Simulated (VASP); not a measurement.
## CaF2 (Fluorite) with PBE + D3(BJ): from relaxation to properties

Aim: relax CaF2 (Fluorite) with PBE + D3(BJ), compute its properties on that cell and hold them against experiment. The steps: full relaxation (PBE + D3(BJ)), density, ELF and potential (PBE + D3(BJ)), band structure (PBE + D3(BJ)), density of states (PBE + D3(BJ)), zone-centre phonons (PBE + D3(BJ)), dielectric tensor and Born charges (PBE + D3(BJ)), independent-particle dielectric function (PBE + D3(BJ)), band structure (HSE06), band structure (TB-mBJ) and bands along the symmetry lines (PBE + D3(BJ)), changed input. The start is a cell from a database of measured crystal structures.

Main program and level: VASP 6.6.1; PBE with D3(BJ); plane waves and PAW (Ca_sv, F), in the first sound run; inputs show where later runs differ.

Experimental background.

For CaF2, fluorite (Bridgman-grown crystal machined into a cylinder, 15 K), “Microwave characterisation of CaF2 at cryogenic temperatures using a dielectric resonator technique” (2012, arxiv:1209.0110) gives, by TE011 dielectric resonator: static dielectric constant (real relative permittivity at 29.25 GHz, 15 K) 6.483 ± 0.026 [Microwave value at 29.25 GHz; abstract gives 6.484 at 15 K; uncertainty dominated by …].

This is a report of a sequence of runs, with most program output left out.

### Step 1. The structure

Before any relaxation, the start is as follows. The structure is cubic, space group Fm-3m (No. 225). The conventional cell has a = 5.462 Å, b = 5.462 Å, c = 5.462 Å, α = 90.00°, β = 90.00°, γ = 90.00°. Nearest to Ca lie 8 F at 2.37 Å. F has 4 Ca at 2.37 Å nearest. Farther neighbours and most contacts between anions are not listed.

Structure file:

```xyz
3
Lattice="0.0000 2.7310 2.7310 2.7310 0.0000 2.7310 2.7310 2.7310 0.0000" Properties=species:S:1:pos:R:3 pbc="T T T"
Ca    0.0000    0.0000    0.0000
F     1.3655    1.3655    1.3655
F     4.0965    4.0965    4.0965
```

### Step 2. Full relaxation (PBE + D3(BJ))

The start need not lie at this functional's minimum. ISIF = 3 frees volume, shape and positions, and EDIFFG sets the threshold on forces and stress at which the search stops. PBE, the usual starting point, adds the gradient of the density. A dispersion term adds the long-range attraction that semilocal functionals lack. D3 with Becke-Johnson damping keeps a finite attraction at short range.

The input, INCAR:

```
SYSTEM = CaF2
PREC = Accurate
ENCUT = 520
EDIFF = 1E-06
NELM = 100
ISMEAR = 0
SIGMA = 0.05
LREAL = .FALSE.
ALGO = Normal
GGA = PE
IVDW = 12
NBANDS = 18
LORBIT = 11
LWAVE = .FALSE.
LCHARG = .FALSE.
KPAR = 2
IBRION = 2
NSW = 60
ISIF = 3
EDIFFG = -0.01
```

The input, POSCAR:

```
CaF2
1.0
    0.0000000000      2.7310000000      2.7310000000
    2.7310000000      0.0000000000      2.7310000000
    2.7310000000      2.7310000000      0.0000000000
Ca F
1 2
Direct
    0.0000000000      0.0000000000      0.0000000000
    0.2500000000      0.2500000000      0.2500000000
    0.7500000000      0.7500000000      0.7500000000
```

The input, KPOINTS:

```
Automatic mesh
0
Gamma
8 8 8
0 0 0
```

Potentials, in the order of the species: Ca_sv and F (PBE family, release 64).

Launch:

```console
$ mpirun -np 2 vasp_std
```

It took 12 s on 2 MPI ranks of Intel Xeon 6975P-C (Granite Rapids), shared host; peak memory 0.35 GiB.

The gap is read on the k-mesh alone, so it is an upper bound where the band edges lie off the mesh. The run keeps the 48 symmetry operations of its start, so it cannot find a distortion of lower symmetry.

Relaxation path:

| step | energy less that of the first step (eV) | largest force (eV/Å) | pressure (GPa) | volume (Å³) |
| --- | --- | --- | --- | --- |
| 1 | 0.0000 | 0.0000 | 0.68 | 40.74 |
| 2 | -0.0005 | 0.0000 | -0.18 | 41.08 |
| 3 | -0.0005 | 0.0000 | 0.01 | 41.01 |

| conventional cell, symmetrised | before | after | change |
| --- | --- | --- | --- |
| a (Å) | 5.462 | 5.474 | +0.2 % |
| b (Å) | 5.462 | 5.474 | +0.2 % |
| c (Å) | 5.462 | 5.474 | +0.2 % |
| volume (Å³/atom) | 13.58 | 13.67 | +0.7 % |

Final coordinates:

```xyz
3
Lattice="0.0000 2.7370 2.7370 2.7370 0.0000 2.7370 2.7370 2.7370 0.0000" Properties=species:S:1:pos:R:3 pbc="T T T"
Ca    0.0000    0.0000    0.0000
F     1.3685    1.3685    1.3685
F     4.1054    4.1054    4.1054
```

This step gave:

| Property | Result |
| --- | --- |
| electrons | 24 |
| bands | 18 |
| irreducible k-points | 29 |
| symmetry operations | 48 |
| free energy (TOTEN) | -17.80 eV |
| Fermi energy | -0.7214 eV |
| pressure | 0.007232 GPa |
| metallic | no |
| valence top at k | 0.5, 0.5, 0 |
| conduction bottom at k | 0, 0, 0 |
| least direct gap at k | 0, 0, 0 |
| SCF cycles over all ionic steps | 26 |
| gap on the k-mesh | 7.240 eV |
| least direct gap on the k-mesh | 7.495 eV |

It ends with forces that vanish by symmetry and a pressure of 0.01 GPa. The volume lies +0.7 % from that of the database's start.

### Step 3. Density, ELF and potential (PBE + D3(BJ))

A single point on the relaxed cell gives a clean self-consistent state, with density, ELF and potential written out.

Changes to INCAR since step 2:

```diff
@@ -14,7 +14,5 @@
 LWAVE = .FALSE.
-LCHARG = .FALSE.
-KPAR = 2
-IBRION = 2
-NSW = 60
-ISIF = 3
-EDIFFG = -0.01
+LCHARG = .TRUE.
+ISIF = 2
+LELF = .TRUE.
+LVHAR = .TRUE.
```

The input, POSCAR:

```
CaF2
1.0
    0.0000000000      2.7369642867      2.7369642867
    2.7369642867      0.0000000000      2.7369642867
    2.7369642867      2.7369642867      0.0000000000
Ca F
1 2
Direct
    0.0000000000      0.0000000000      0.0000000000
    0.2500000000      0.2500000000      0.2500000000
    0.7500000000      0.7500000000      0.7500000000
```

KPOINTS is that of step 2.

Launch:

```console
$ mpirun -np 2 vasp_std
```

Wall time 6 s (2 MPI ranks); peak memory 0.29 GiB; 11 s of CPU time.

This step gave:

| Quantity | Value |
| --- | --- |
| SCF cycles | 13 |
| Fermi energy | -0.7221 eV |
| pressure | 0.1318 GPa |

Valence electrons inside each PAW sphere by angular momentum. Sphere charges, by row:

| atom | s (e) | p (e) | d (e) | tot (e) |
| --- | --- | --- | --- | --- |
| Ca1 | 2.02 | 5.869 | 0.213 | 8.103 |
| F2 | 1.733 | 4.389 | 0 | 6.123 |
| F3 | 1.733 | 4.389 | 0 | 6.123 |

Electrostatic potential energy in the ac plane of a cell with a along [110], b along [-110] and c along [001] of the cube at fractional y = 0.000, with atoms of Ca and F within 0.2 Å of it. With pseudopotentials it is smooth inside the atoms' cores, unlike the true potential.

Values in eV, 8 rows by 16 columns, each cell a mean:
```
-24 -13   0   4   4   3  -8 -21 -24 -13   0   4   4   3  -8 -21
 -3   1   2 -30 -39  -6   3  -2  -3   1   2 -30 -39  -6   3  -2
  6   6   5 -20 -27  -1   6   6   6   6   5 -20 -27  -1   6   6
  7   7   7   6   6   7   7   7   7   7   7   6   6   7   7   7
  7   7   7   5   4   6   7   7   7   7   7   5   4   6   7   7
  5   6   3 -30 -39  -5   6   5   5   6   3 -30 -39  -5   6   5
 -7  -1   2 -20 -28  -2   1  -6  -7  -1   2 -20 -28  -2   1  -6
-29 -15  -1   5   6   2 -10 -25 -29 -15  -1   5   6   2 -10 -25
```
Columns run along a (7.7 Å; values clipped at the 3rd and 97th percentile), rows up along c (5.5 Å), edges of the conventional cell, whose origin can differ from the input's. Atoms in or near the plane, at fractional coordinates: Ca at (0.00, 0.00), Ca at (0.50, 0.00), F at (0.25, 0.25), F at (0.75, 0.25), F at (0.25, 0.75), F at (0.75, 0.75).

Valence density in the ac plane of a cell with a along [110], b along [-110] and c along [001] of the cube at fractional y = 0.000, with atoms of Ca and F within 0.2 Å of it. It is the smooth field of the valence electrons, not physical close to the nuclei.

Ten even steps from '_' (0 e/Å³) to '@' (12 e/Å³), each cell a mean:
```
==::______________..--==::______________..--
::..________________..::..________________..
________::++--..______________::++--..______
________==@@##..______________==@@##..______
________::++==..______________::++==..______
____________________________________________
____________________________________________
____________________________________________
____________________________________________
________..::..________________..::..________
________--%%**..______________--%%**..______
________--%%**..______________--%%**..______
________..::..________________..::..________
--..______________..::--..______________..::
++--..____________::==++--..____________::==
```
Columns run along a (7.7 Å), rows up along c (5.5 Å), edges of the conventional cell, whose origin can differ from the input's. Atoms in or near the plane, at fractional coordinates: Ca at (0.00, 0.00), Ca at (0.50, 0.00), F at (0.25, 0.25), F at (0.75, 0.25), F at (0.25, 0.75), F at (0.75, 0.75).

ELF in the ac plane of a cell with a along [110], b along [-110] and c along [001] of the cube at fractional y = 0.000, with atoms of Ca and F within 0.2 Å of it. It is the smooth field of the valence electrons, not physical close to the nuclei.

Ten even steps from '0' (0.00) to '9' (0.79), each cell a mean:
```
7871132148778711321487
9832798526898327985268
5216999831452169998314
0038978951000389789510
0038999951000389999510
0025898730000258987300
0001233200000012332000
0000010000000000100000
0013566420000135664200
0027999841000279998410
0038989961000389899610
1028989950110289899501
7524999723775249997237
8852465227988524652279
6871010049768710100497
```
Columns run along a (7.7 Å), rows up along c (5.5 Å), edges of the conventional cell, whose origin can differ from the input's. Atoms in or near the plane, at fractional coordinates: Ca at (0.00, 0.00), Ca at (0.50, 0.00), F at (0.25, 0.25), F at (0.75, 0.25), F at (0.25, 0.75), F at (0.75, 0.75).

In this run the pressure is 0.13 GPa, small enough to go on.

### Step 4. Band structure (PBE + D3(BJ))

Levels along the symmetry lines show where the bands peak and cross; KPOINTS_OPT computes them in the converged potential.

The input, INCAR:

```
SYSTEM = CaF2
PREC = Accurate
ENCUT = 520
EDIFF = 1E-06
NELM = 100
ISMEAR = 0
SIGMA = 0.05
LREAL = .FALSE.
ALGO = Normal
GGA = PE
IVDW = 12
NBANDS = 25
LORBIT = 11
LWAVE = .FALSE.
LCHARG = .FALSE.
KPAR = 2
```

POSCAR is that of step 3.

KPOINTS is that of step 3.

The input, KPOINTS_OPT:

```
Line mode
16
Line-mode
Reciprocal
  0.00000000   0.00000000   0.00000000 GAMMA
  0.50000000   0.00000000   0.50000000 X

  0.50000000   0.00000000   0.50000000 X
  0.50000000   0.25000000   0.75000000 W

  0.50000000   0.25000000   0.75000000 W
  0.37500000   0.37500000   0.75000000 K

  0.37500000   0.37500000   0.75000000 K
  0.00000000   0.00000000   0.00000000 GAMMA

  0.00000000   0.00000000   0.00000000 GAMMA
  0.50000000   0.50000000   0.50000000 L

  0.50000000   0.50000000   0.50000000 L
  0.62500000   0.25000000   0.62500000 U

  0.62500000   0.25000000   0.62500000 U
  0.50000000   0.25000000   0.75000000 W

  0.50000000   0.25000000   0.75000000 W
  0.50000000   0.50000000   0.50000000 L

  0.50000000   0.50000000   0.50000000 L
  0.37500000   0.37500000   0.75000000 K

  0.62500000   0.25000000   0.62500000 U
  0.50000000   0.00000000   0.50000000 X
```

Launch:

```console
$ mpirun -np 2 vasp_std
```

Run time: 26 s. Hardware: 2 MPI ranks; peak memory 0.38 GiB; 51 s of CPU time.

This step gave:

- bands: 25
- Fermi energy: -0.7789 eV
- pressure: 0.1075 GPa
- least gap on mesh and path: 7.239 eV
- least direct gap on mesh and path: 7.494 eV
- valence top at k: 0.5, 0, 0.5

The electronic bands at the labelled points (eV, zero at the valence-band top; v1 is the highest filled band, c1 the lowest empty one):

| point | v4 | v3 | v2 | v1 | c1 | c2 | c3 | c4 |
| --- | --- | --- | --- | --- | --- | --- | --- | --- |
| Γ | -2.09 | -0.26 | -0.26 | -0.26 | 7.24 | 9.14 | 9.14 | 11.17 |
| 0.53 of the way | -1.73 | -1.02 | -0.26 | -0.26 | 8.56 | 9.61 | 9.63 | 10.36 |
| X | -1.64 | -0.36 | -0.36 | 0.00 | 8.10 | 9.48 | 10.04 | 10.82 |
| 0.53 of the way | -1.44 | -0.59 | -0.32 | -0.04 | 8.26 | 9.59 | 9.88 | 10.38 |
| W | -1.04 | -1.04 | -0.28 | -0.09 | 8.42 | 9.71 | 9.89 | 9.89 |
| 0.47 of the way | -1.27 | -0.81 | -0.32 | -0.10 | 8.39 | 9.72 | 9.75 | 10.13 |
| K | -1.49 | -0.64 | -0.44 | -0.10 | 8.35 | 9.67 | 9.77 | 10.29 |
| 0.53 of the way | -1.42 | -1.10 | -0.74 | -0.23 | 8.69 | 9.22 | 9.44 | 10.57 |
| Γ | -2.09 | -0.26 | -0.26 | -0.26 | 7.24 | 9.14 | 9.14 | 11.17 |
| 0.53 of the way | -1.62 | -0.86 | -0.53 | -0.53 | 8.67 | 9.26 | 9.26 | 10.77 |
| L | -1.28 | -1.23 | -0.83 | -0.83 | 9.35 | 9.35 | 9.70 | 10.70 |
| 0.47 of the way | -1.45 | -0.82 | -0.75 | -0.47 | 8.82 | 9.48 | 9.78 | 10.38 |
| U | -1.49 | -0.64 | -0.44 | -0.10 | 8.35 | 9.67 | 9.77 | 10.29 |
| 0.53 of the way | -1.27 | -0.81 | -0.32 | -0.10 | 8.39 | 9.72 | 9.75 | 10.13 |
| W | -1.04 | -1.04 | -0.28 | -0.09 | 8.42 | 9.71 | 9.89 | 9.89 |
| 0.47 of the way | -1.24 | -0.97 | -0.45 | -0.40 | 8.66 | 9.54 | 9.82 | 10.23 |
| L | -1.28 | -1.23 | -0.83 | -0.83 | 9.35 | 9.35 | 9.70 | 10.70 |
| 0.47 of the way | -1.45 | -0.82 | -0.75 | -0.47 | 8.82 | 9.48 | 9.78 | 10.38 |
| K | -1.49 | -0.64 | -0.44 | -0.10 | 8.35 | 9.67 | 9.77 | 10.29 |
| jump to U | -1.49 | -0.64 | -0.44 | -0.10 | 8.35 | 9.67 | 9.77 | 10.29 |
| 0.47 of the way | -1.60 | -0.44 | -0.38 | -0.03 | 8.18 | 9.53 | 9.96 | 10.58 |
| X | -1.64 | -0.36 | -0.36 | 0.00 | 8.10 | 9.48 | 10.04 | 10.82 |

Of the projections kept (Ca, F), the largest for each band there; the rest of the weight can lie on other orbitals:

| point | v4 | v3 | v2 | v1 | c1 | c2 | c3 | c4 |
| --- | --- | --- | --- | --- | --- | --- | --- | --- |
| Γ | F 0.92 | F 0.99 | F 0.99 | F 0.99 | Ca 0.55 | Ca 1.00 | Ca 1.00 | Ca 0.85 |
| X | F 0.95 | F 0.97 | F 0.97 | F 1.00 | Ca 0.81 | Ca 0.95 | Ca 1.00 | Ca 0.95 |
| W | F 0.96 | F 0.96 | F 0.96 | F 1.00 | Ca 0.80 | Ca 0.97 | Ca 0.95 | Ca 0.95 |
| K | F 0.95 | F 0.96 | F 0.97 | F 0.99 | Ca 0.82 | Ca 0.94 | Ca 0.97 | Ca 0.95 |
| Γ | F 0.92 | F 0.99 | F 0.99 | F 0.99 | Ca 0.55 | Ca 1.00 | Ca 1.00 | Ca 0.85 |
| L | F 0.97 | F 0.97 | F 0.97 | F 0.97 | Ca 0.96 | Ca 0.96 | Ca 0.92 | F 0.77 |

The path finds the gap of the mesh within 0.02 eV, so the mesh comes close to both band edges.

### Step 5. Density of states (PBE + D3(BJ))

Here the states are counted by energy and projected on the atoms. The mesh is finer than in the run before.

Changes to INCAR since step 4:

```diff
@@ -5,3 +5,3 @@
 NELM = 100
-ISMEAR = 0
+ISMEAR = -5
 SIGMA = 0.05
@@ -16 +16,2 @@
 KPAR = 2
+NEDOS = 2001
```

POSCAR is that of step 4.

The input, KPOINTS:

```
Automatic mesh
0
Gamma
12 12 12
0 0 0
```

Launch:

```console
$ mpirun -np 2 vasp_std
```

Elapsed: 15 s, on 2 MPI ranks; peak memory 0.4 GiB.

Numbers from this step:

```
irreducible k-points : 72
Fermi energy         : -0.9861 eV
pressure             : 0.1088 GPa
valence top at k     : 0.5, 0.5, 0
gap on the k-mesh    : 7.239 eV
```

The density of states has structure finer than the step of the table below, so its rows give means over 1 eV, whole bins alone (the curve runs from -12.0 to 15.1 eV). Peaks (eV: height): total -1.8: 8.36, -0.3: 10.8, 9.8: 7.97, 10.9: 13.9; F p -1.8: 5.71, -0.3: 8.64; Ca d 9.8: 5.56, 10.3: 2.97, 10.9: 11.3; F s 8.7: 0.0485, 9.8: 0.235, 10.3: 0.111, 14.7: 0.0313; Ca s -1.8: 0.0473, 9.8: 0.0518, 14.9: 0.272.

States under -12.0 eV and over 15.1 eV are left out. The density of states by energy, zero at the valence-band top; means over each step; values in states/eV/cell:

| energy (eV) | total | F p | Ca d | F s | Ca s |
| --- | --- | --- | --- | --- | --- |
| -4 | 0 | 0 | 0 | 0 | 0 |
| -3 | 0.0908 | 0.0562 | 0.00140 | 3.7e-5 | 0.00211 |
| -2 | 4.57 | 3.08 | 0.105 | 0.00381 | 0.0309 |
| -1 | 4.38 | 3.26 | 0.0634 | 0.00631 | 0.0112 |
| 0 | 2.93 | 2.35 | 0.0323 | 9.7e-4 | 6.4e-4 |
| 1 | 0 | 0 | 0 | 0 | 0 |
| 2 | 0 | 0 | 0 | 0 | 0 |
| 3 | 0 | 0 | 0 | 0 | 0 |
| 4 | 0 | 0 | 0 | 0 | 0 |
| 5 | 0 | 0 | 0 | 0 | 0 |
| 6 | 0 | 0 | 0 | 0 | 0 |
| 7 | 0.00781 | 1.4e-4 | 0 | 8.2e-4 | 9.8e-4 |
| 8 | 0.753 | 0.0728 | 0.296 | 0.0139 | 0.0150 |
| 9 | 2.48 | 0.122 | 1.43 | 0.0264 | 0.0209 |
| 10 | 4.14 | 0.116 | 2.89 | 0.0986 | 0.0239 |
| 11 | 3.35 | 0.295 | 2.52 | 0.0131 | 0.0141 |
| 12 | 0.607 | 0.0634 | 0.221 | 0.0116 | 0.0192 |
| 13 | 0.449 | 0.0397 | 0.119 | 0.0117 | 0.0115 |
| 14 | 0.689 | 0.0823 | 0.0964 | 0.0150 | 0.113 |

The gap on this mesh is 7.24 eV. In the top eV of the valence band the largest shares in the PAW spheres are F p 78 %. The rest lies in smaller channels or between the spheres.

### Step 6. Zone-centre phonons (PBE + D3(BJ))

Zone-centre modes test whether the atoms sit at a minimum within this cell. IBRION = 6 takes the force constants from differences of forces between displaced cells, so the forces must be tight.

The input, INCAR:

```
SYSTEM = CaF2
PREC = Accurate
ENCUT = 520
EDIFF = 1E-08
NELM = 100
ISMEAR = 0
SIGMA = 0.05
LREAL = .FALSE.
ALGO = Normal
GGA = PE
IVDW = 12
NBANDS = 18
LORBIT = 11
LWAVE = .FALSE.
LCHARG = .FALSE.
KPAR = 2
IBRION = 6
NFREE = 2
POTIM = 0.015
ISIF = 2
NSW = 1
```

POSCAR is that of step 5.

The input, KPOINTS:

```
Automatic mesh
0
Gamma
8 8 8
0 0 0
```

Launch:

```console
$ mpirun -np 2 vasp_std
```

Run time: 38 s. Hardware: 2 MPI ranks; peak memory 0.5 GiB.

The last energy, forces, stress and levels in OUTCAR belong to the last displaced cell, not to the cell of POSCAR.

This step gave:

```
bands                     : 18
irreducible k-points      : 29
pressure of the cell      : 0.05231 GPa
largest force of the cell : 0 eV/Å
```

Transverse limit, no LO-TO splitting. Modes at Γ, with each element's share of the kinetic energy:

| mode | frequency (cm⁻¹) | symmetry | Ca % | F % |
| --- | --- | --- | --- | --- |
| 1 | -0.3 | acoustic | 51 | 49 |
| 2 | -0.3 | acoustic | 51 | 49 |
| 3 | -0.3 | acoustic | 51 | 49 |
| 4 | 248.4 | T1u | 49 | 51 |
| 5 | 248.4 | T1u | 49 | 51 |
| 6 | 248.4 | T1u | 49 | 51 |
| 7 | 318.0 | T2g | 0 | 100 |
| 8 | 318.0 | T2g | 0 | 100 |
| 9 | 318.0 | T2g | 0 | 100 |

Displacements in mode 5 (248.4 cm⁻¹), the largest set to 1:
```
Ca1  0.01 -0.95  0.56
F2  -0.01  1.00 -0.59
F3  -0.01  1.00 -0.59
```

Displacements in mode 9 (318.0 cm⁻¹), the largest set to 1:
```
Ca1  0.00  0.00  0.00
F2   0.25 -1.00  0.25
F3  -0.25  1.00 -0.25
```

The three acoustic modes lie within 0.3 cm⁻¹ of zero, and all others are real. By the characters of their eigenvectors the optical modes sort into (cm⁻¹) Raman active: T2g 318; infrared active: T1u 248. With a centre of inversion no mode is active in both.

### Step 7. Dielectric tensor and Born charges (PBE + D3(BJ))

The response to a static field gives the electronic dielectric tensor and the Born charges. It needs tightly converged orbitals, hence the small EDIFF.

Changes to INCAR since step 6:

```diff
@@ -6,3 +6,3 @@
 ISMEAR = 0
-SIGMA = 0.05
+SIGMA = 0.01
 LREAL = .FALSE.
@@ -16,6 +16,2 @@
 KPAR = 2
-IBRION = 6
-NFREE = 2
-POTIM = 0.015
-ISIF = 2
-NSW = 1
+LEPSILON = .TRUE.
```

POSCAR is that of step 6.

The input, KPOINTS:

```
Automatic mesh
0
Gamma
10 10 10
0 0 0
```

Launch:

```console
$ mpirun -np 2 vasp_std
```

The job ended after 3.3 min (2 MPI ranks; peak memory 0.68 GiB; 6.6 min of CPU time).

Energies printed during the response cycles are not total energies of the cell.

This step gave:

```yaml
irreducible_k_points: 47
fermi_energy: -0.8557 eV
pressure: 0.05251 GPa
least_direct_gap_on_the_k_mesh: 7.494 eV
```

Electronic dielectric tensor with local fields:

```
2.27 0.00 0.00
0.00 2.27 0.00
0.00 0.00 2.27
```

Born effective charge (e), principal values of the symmetric part by kind of site:

| atom | atoms with these values | low | middle | high | mean |
| --- | --- | --- | --- | --- | --- |
| Ca1 | 1 | 2.36 | 2.36 | 2.36 | 2.36 |
| F2 | 2 | -1.18 | -1.18 | -1.18 | -1.18 |

In full for F2:

```
-1.18  0.00  0.00
 0.00 -1.18  0.00
 0.00  0.00 -1.18
```

The Born charges sum to zero; the printed set may have that rule imposed, so this is no test. Born charges and mode vectors give each infrared mode its dipole; summed over the modes, dipole squared over frequency squared adds 5.58 to the electronic 2.27, for a mean static constant of 7.84. With one infrared mode the Lyddane-Sachs-Teller relation, LO/TO = (ε0/ε∞)^½, puts the longitudinal line at 461 cm⁻¹. The mean Born charge of F, -1.18 e, exceeds its nominal -1, the mark of charge that flows along bonds as atoms move.

[end of part 1 of 2]

[Lines on the potential files, build, host, timing and source positions are cut from VASP's logs without a mark.]

[Logs are printed without paths, hosts, clocks, repeated set-up lines and the standing remarks that a program may print on its own settings, such as how far it seeks lower states.]

[Hosts, paths, dates, database ids (printed as entryN), source tags and the programs' standing remarks are cut or masked in the printed files.]

[A measured line is paired with the nearest computed mode of its activity, which favours agreement.]

[In band tables of VASP the shares of atoms and orbitals are scaled to a sum of 1 inside the atoms' spheres.]
